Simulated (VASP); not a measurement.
# IrRu (P-6m2) in VASP: single point with r2SCAN

Aim: the single point of IrRu with r2SCAN.

Program: VASP 6.6.1. These are calculated values, not measurements. Logs are shortened: lines on timing, memory, paths and dates and some standing lists are left out, and cuts for length are marked.

**1. The cell of the first run**

It takes space group P-6m2 (No. 187, hexagonal). The conventional cell has a = 2.725 Å, b = 2.725 Å, c = 4.331 Å, α = 90.00°, β = 90.00°, γ = 120.00°. Within 3.5 Å of Ir (site symmetry -6m2) lie 6 Ru at 2.68 Å and 6 Ir at 2.72 Å. Ru (site symmetry -6m2) has 6 Ir at 2.68 Å and 6 Ru at 2.72 Å within 3.5 Å.

**2. Single point, r2SCAN**

POSCAR reads:

```
IrRu
1.0
    2.7249095873      0.0000000000      0.0000000000
   -1.3624547937      2.3598409256      0.0000000000
    0.0000000000      0.0000000000      4.3306952659
Ir Ru
1 1
Direct
    0.0000000000      0.0000000000      0.5000000000
    0.6666666667      0.3333333333      0.0000000000
```

INCAR.step1 reads:

```
SYSTEM = IrRu
PREC = Accurate
ENCUT = 520
ISMEAR = 0
SIGMA = 0.05
LREAL = .FALSE.
LASPH = .TRUE.
NELM = 80
NBANDS = 18
GGA = PE
ALGO = Normal
EDIFF = 1E-4
LWAVE = .TRUE.
LCHARG = .FALSE.
```

INCAR.step2 reads:

```
SYSTEM = IrRu
PREC = Accurate
ENCUT = 520
EDIFF = 1E-7
ISMEAR = 0
SIGMA = 0.05
LREAL = .FALSE.
LASPH = .TRUE.
NELM = 80
ALGO = Normal
ISIF = 2
LWAVE = .FALSE.
LCHARG = .FALSE.
METAGGA = R2SCAN
LMIXTAU = .TRUE.
NBANDS = 18
ISTART = 1
```

KPOINTS reads:

```
regular mesh
0
G
  14 14 8
  0 0 0
```

Potentials or basis: VASP PAW PBE potentials, release 64 (Ir, Ru_pv).

On the command line:

```console
$ cat potpaw_PBE.64/Ir/POTCAR potpaw_PBE.64/Ru_pv/POTCAR > POTCAR
$ cp INCAR.step1 INCAR
$ mpirun -np 1 vasp_std > vasp.out
$ cp INCAR.step2 INCAR
$ mpirun -np 1 vasp_std > vasp.out
```

OUTCAR:

```text
SYSTEM = IrRu
   PREC = Accurate
   ENCUT = 520
   EDIFF = 1E-7
   ISMEAR = 0
   LREAL = .FALSE.
   LASPH = .TRUE.
   NELM = 80
   ISIF = 2
   METAGGA = R2SCAN
   ISTART = 1

 ion  position               nearest neighbor table
   1  0.000  0.000  0.500-   2 2.68   2 2.68   2 2.68   2 2.68   2 2.68   2 2.68
   2  0.667  0.333  0.000-   1 2.68   1 2.68   1 2.68   1 2.68   1 2.68   1 2.68

  LATTYP: Found a hexagonal cell.
 ALAT       =     2.7249095873
 C/A-ratio  =     1.5892987004

  Lattice vectors:

 A1 = (   2.7249095873,   0.0000000000,   0.0000000000)
 A2 = (  -1.3624547937,   2.3598409256,   0.0000000000)
 A3 = (   0.0000000000,   0.0000000000,   4.3306952659)

Analysis of symmetry for initial positions (statically):
=====================================================================
 Subroutine PRICEL returns:
 Original cell was already a primitive cell.

 Routine SETGRP: Setting up the symmetry group for a
 hexagonal supercell.

 Subroutine GETGRP returns: Found 12 space group operations
 (whereof 12 operations were pure point group operations)
 out of a pool of 24 trial point group operations.

The static configuration has the point symmetry D_3h.

Analysis of symmetry for dynamics (positions and initial velocities):
=====================================================================
 Subroutine PRICEL returns:
 Original cell was already a primitive cell.

 Routine SETGRP: Setting up the symmetry group for a
 hexagonal supercell.

 Subroutine GETGRP returns: Found 12 space group operations
 (whereof 12 operations were pure point group operations)
 out of a pool of 24 trial point group operations.

The dynamic configuration has the point symmetry D_3h.

 Subroutine INISYM returns: Found 12 space group operations
 (whereof 12 operations are pure point group operations),
 and found     1 'primitive' translations

----------------------------------------------------------------------------------------

                                     Primitive cell

  volume of cell :      27.8479

  direct lattice vectors                    reciprocal lattice vectors
     2.724909587  0.000000000  0.000000000     0.366984653  0.211878688  0.000000000
    -1.362454794  2.359840926  0.000000000     0.000000000  0.423757377  0.000000000
     0.000000000  0.000000000  4.330695266     0.000000000  0.000000000  0.230909805

  length of vectors
     2.724909587  2.724909587  4.330695266     0.423757377  0.423757377  0.230909805

  position of ions in fractional coordinates (direct lattice)
     0.000000000  0.000000000  0.500000000
     0.666666667  0.333333333  0.000000000

  ion indices of the primitive-cell ions
   primitive index   ion index
                 1           1
                 2           2

----------------------------------------------------------------------------------------

 KPOINTS: regular mesh

Automatic generation of k-mesh.
 Grid dimensions read from file:
 generate k-points for:   14   14    8

 Generating k-lattice:

  Cartesian coordinates                     Fractional coordinates (reciprocal lattice)
     0.026213190  0.015134192  0.000000000     0.071428571  0.000000000  0.000000000
     0.000000000  0.030268384  0.000000000     0.000000000  0.071428571  0.000000000
     0.000000000  0.000000000  0.028863726     0.000000000  0.000000000  0.125000000

  Length of vectors
     0.030268384  0.030268384  0.028863726

  Shift w.r.t. Gamma in fractional coordinates (k-lattice)
     0.000000000  0.000000000  0.000000000

 Subroutine IBZKPT returns following result:
 ===========================================

 Found    120 irreducible k-points:

 Following reciprocal coordinates:
            Coordinates               Weight
  0.000000  0.000000  0.000000      1.000000
  0.071429  0.000000  0.000000      6.000000
  0.142857  0.000000  0.000000      6.000000
  0.214286  0.000000  0.000000      6.000000
  0.285714  0.000000  0.000000      6.000000
  0.357143  0.000000  0.000000      6.000000
[... 16 lines left out ...]
  0.285714  0.285714  0.000000      6.000000
  0.357143  0.285714  0.000000      6.000000
 [... further k-points ...]
   k-points           NKPTS =    120   k-points in BZ     NKDIM =    120   number of bands    NBANDS=     18
   number of dos      NEDOS =    301   number of ions     NIONS =      2
   total plane-waves  NPLWV =  12800
   dimension x,y,z NGX =    20 NGY =   20 NGZ =   32
   dimension x,y,z NGXF=    40 NGYF=   40 NGZF=   64
   ions per type =               1   1
   NGX,Y,Z   is equivalent  to a cutoff of  12.20, 12.20, 12.28 a.u.
   NGXF,Y,Z  is equivalent  to a cutoff of  24.40, 24.40, 24.57 a.u.
 SYSTEM =  IrRu
   PREC   = accura    normal or accurate (medium, high low for compatibility)
   ISTART =      1    job   : 0-new  1-cont  2-samecut
   ICHARG =      0    charge: 1-file 2-atom 10-const
   ISPIN  =      1    spin polarized calculation?
   LNONCOLLINEAR =      F non collinear calculations
   LSORBIT =      F    spin-orbit coupling
   LASPH  =      T    aspherical Exc in radial PAW
   ENCUT  =  520.0 eV  38.22 Ry    6.18 a.u.   5.07  5.07  8.05*2*pi/ulx,y,z
   NELM   =     80;   NELMIN=  2; NELMDL=  0     # of ELM steps
   EDIFF  = 0.1E-06   stopping-criterion for ELM
   LREAL  =      F    real-space projection
   EDIFFG = 0.1E-05   stopping-criterion for IOM
   NSW    =      0    number of steps for IOM
   IBRION =     -1    ionic relax: 0-MD 1-quasi-New 2-CG
   NFREE  =      0    steps in history (QN), initial steepest desc. (CG)
   ISIF   =      2    stress and relaxation
   ISYM   =      2    0-nonsym 1-usesym 2-fastsym
   POTIM  = 0.5000    time-step for ionic-motion
   TEBEG  =    0.0;   TEEND  =   0.0 temperature during run
   PSTRESS=    0.0 pullay stress
   NELECT =      23.0000    total number of electrons
   NUPDOWN=      -1.0000    fix difference up-down
   EMIN   =  10.00;   EMAX   =-10.00  energy-range for DOS
   EFERMI =   0.00;   METHOD = LEGACY
   ISMEAR =     0;   SIGMA  =   0.05  broadening in eV -4-tet -1-fermi 0-gaus
   EFERMI_NEDOS =   21; number of points for ismear=-14 and -15
   IALGO  =     38    algorithm
   IMIX   =      4    mixing-type and parameters
     AMIX     =   0.40;   BMIX     =  1.00
     AMIX_MAG =   1.60;   BMIX_MAG =  1.00
  volume/ion in A,a.u.               =      13.92        93.96
  Fermi-wavevector in a.u.,A,eV,Ry     =   1.535984  2.902588 32.099492  2.359246
  Thomas-Fermi vector in A             =   2.642696
   LORBIT       =      0    0 simple, 1 ext, 2 COOP (PROOUT), +10 PAW based schemes
   METAGGA = R2SCAN    functional components
   LHFCALC =     F    Hartree Fock is set to
   AEXX    =    0.0000 exact exchange contribution
   IVDW    =     0    specifies the selected vdW correction
   LEPSILON=     F    determine dielectric tensor
   LRPA    =     F    only Hartree local field effects (RPA)
 non-spin polarized calculation
 Gauss-broadening in eV      SIGMA  =   0.05
  energy-cutoff  :      520.00
  volume of cell :       27.85
 maximum number of plane-waves:       772
   NGX = 11   NGY = 11   NGZ = 17

 number of electron      23.0000006 magnetization

 Free energy of the ion-electron system (eV)
  ---------------------------------------------------
  ext. energy  EPLUGINS =         0.00000000
  ---------------------------------------------------
  free energy    TOTEN  =       -77.86497059 eV

  energy without entropy =      -77.86330371  energy(sigma->0) =      -77.86413715

 E-fermi :  11.5400     XC(G=0): -15.3385

 val. band max:       11.5322669069   @ k =   0.2143   0.0714   0.3750
 cond. band min:      11.5401369491   @ k =   0.2143   0.2143   0.2500
 fundamental gap:      0.0078700423
 Fermi energy:        11.5400143502

 k-point     1 :       0.0000    0.0000    0.0000
  band No.  band energies     occupation
      1     -33.2309      2.00000
      2     -32.7104      2.00000
      3     -32.7104      2.00000
      4       1.0593      2.00000
      5       4.1430      2.00000
      6       7.7768      2.00000
[... 10 lines left out ...]
     17      20.7166      0.00000
     18      26.7682      0.00000

 k-point     2 :       0.0714    0.0000    0.0000
  band No.  band energies     occupation
      1     -33.2263      2.00000
      2     -32.7486      2.00000
      3     -32.7192      2.00000
      4       1.2687      2.00000
      5       4.2956      2.00000
      6       7.4996      2.00000
[... 10 lines left out ...]
     17      20.6888      0.00000
     18      27.1138      0.00000

 k-point     3 :       0.1429    0.0000    0.0000
  band No.  band energies     occupation
      1     -33.2133      2.00000
      2     -32.8549      2.00000
      3     -32.7440      2.00000
      4       1.8639      2.00000
      5       4.6890      2.00000
      6       7.0414      2.00000
[... 10 lines left out ...]
     17      20.5985      0.00000
     18      27.7684      0.00000

 k-point     4 :       0.2143    0.0000    0.0000
  band No.  band energies     occupation
      1     -33.1945      2.00000
      2     -33.0064      2.00000
      3     -32.7795      2.00000
      4       2.7261      2.00000
      5       5.0667      2.00000
      6       6.7555      2.00000
[... 375 lines left out ...]
      4       4.9579      2.00000
      5       5.1669      2.00000
      6       5.8307      2.00000
[... 10 lines left out ...]
     17      20.5232      0.00000
     18      23.2042      0.00000

 k-point    23 :       0.2857    0.2857    0.0000
  band No.  band energies     occupation
      1     -33.3098      2.00000
      2     -33.1282      2.00000
      3     -33.1183      2.00000
      4       4.9755      2.00000
      5       5.6143      2.00000
      6       6.1089      2.00000
[... 10 lines left out ...]
     17      19.8341      0.00000
     18      23.5035      0.00000

 k-point    24 :       0.3571    0.2857    0.0000
  band No.  band energies     occupation
      1     -33.2851      2.00000
      2     -33.1716      2.00000
      3     -33.1253      2.00000
      4       4.9103      2.00000
      5       5.7462      2.00000
      6       6.1099      2.00000
[... 10 lines left out ...]
     17      19.7108      0.00000
     18      24.7458      0.00000

 [... further k-points ...]

------------------------ aborting loop because EDIFF is reached ----------------------------------------

  FORCE on cell =-STRESS in cart. coord.  units (eV):
  Direction    XX          YY          ZZ          XY          YZ          ZX
  --------------------------------------------------------------------------------------
  -------------------------------------------------------------------------------------
  Total       -0.0294066     -0.0294066      0.0490943      0.0000000     -0.0000000      0.0000000
  in kB       -1.6918547     -1.6918547      2.8245513      0.0000000     -0.0000000      0.0000000
  external PRESSURE =      -0.1863860 kB  Pullay stress =       0.0000000 kB

 VOLUME and BASIS-vectors are now :
 -----------------------------------------------------------------------------
  energy-cutoff  :      520.00
  volume of cell :       27.85
      direct lattice vectors                 reciprocal lattice vectors
     2.724909587  0.000000000  0.000000000     0.366984653  0.211878688  0.000000000
    -1.362454794  2.359840926  0.000000000     0.000000000  0.423757377  0.000000000
     0.000000000  0.000000000  4.330695266     0.000000000  0.000000000  0.230909805

 POSITION                                       TOTAL-FORCE (eV/Angst)
 -----------------------------------------------------------------------------------
      0.00000      0.00000      2.16535        -0.000000     -0.000000      0.000000
      1.36245      0.78661      0.00000         0.000000      0.000000      0.000000
 -----------------------------------------------------------------------------------
    total drift:                               -0.000000      0.000000      0.000000

  FREE ENERGIE OF THE ION-ELECTRON SYSTEM (eV)
  ---------------------------------------------------
  free  energy   TOTEN  =       -77.8649705933 eV

  energy  without entropy=      -77.8633037052  energy(sigma->0) =      -77.86413715
```

Wall time 2 min (1 thread of Intel Xeon Platinum 8488C (Sapphire Rapids), shared host); peak memory 0.19 GiB.

What came out:

```yaml
Free_energy: -77.8650 eV
Pressure: 0.0 GPa
Band_gap_on_the_k_mesh: zero (an odd number of electrons rules out a gap without spin polarisation)
```

Levels at points of the mesh, in eV from the Fermi level:
| k point | band 9 | band 10 | band 11 | band 12 | band 13 | band 14 |
| --- | --- | --- | --- | --- | --- | --- |
| (0.00, 0.00, 0.00) | -2.48 | -2.48 | -2.21 | -2.21 | 0.21 | 0.65 |
| (0.50, 0.00, 0.00) | -2.87 | -2.38 | 0.83 | 1.40 | 1.45 | 3.43 |
| (0.00, 0.00, 0.50) | -3.45 | -3.31 | -3.31 | -0.23 | -0.23 | 0.08 |
| (0.50, 0.00, 0.50) | -1.48 | -0.64 | -0.14 | 0.98 | 1.39 | 2.36 |

Caveat: an empty level that is flat over the whole mesh marks a ghost state of the potentials, not a band; the PAW data sets were made with another functional, which shifts forces and pressure a little; spin-orbit coupling is left out, which moves the levels of the heavy elements.
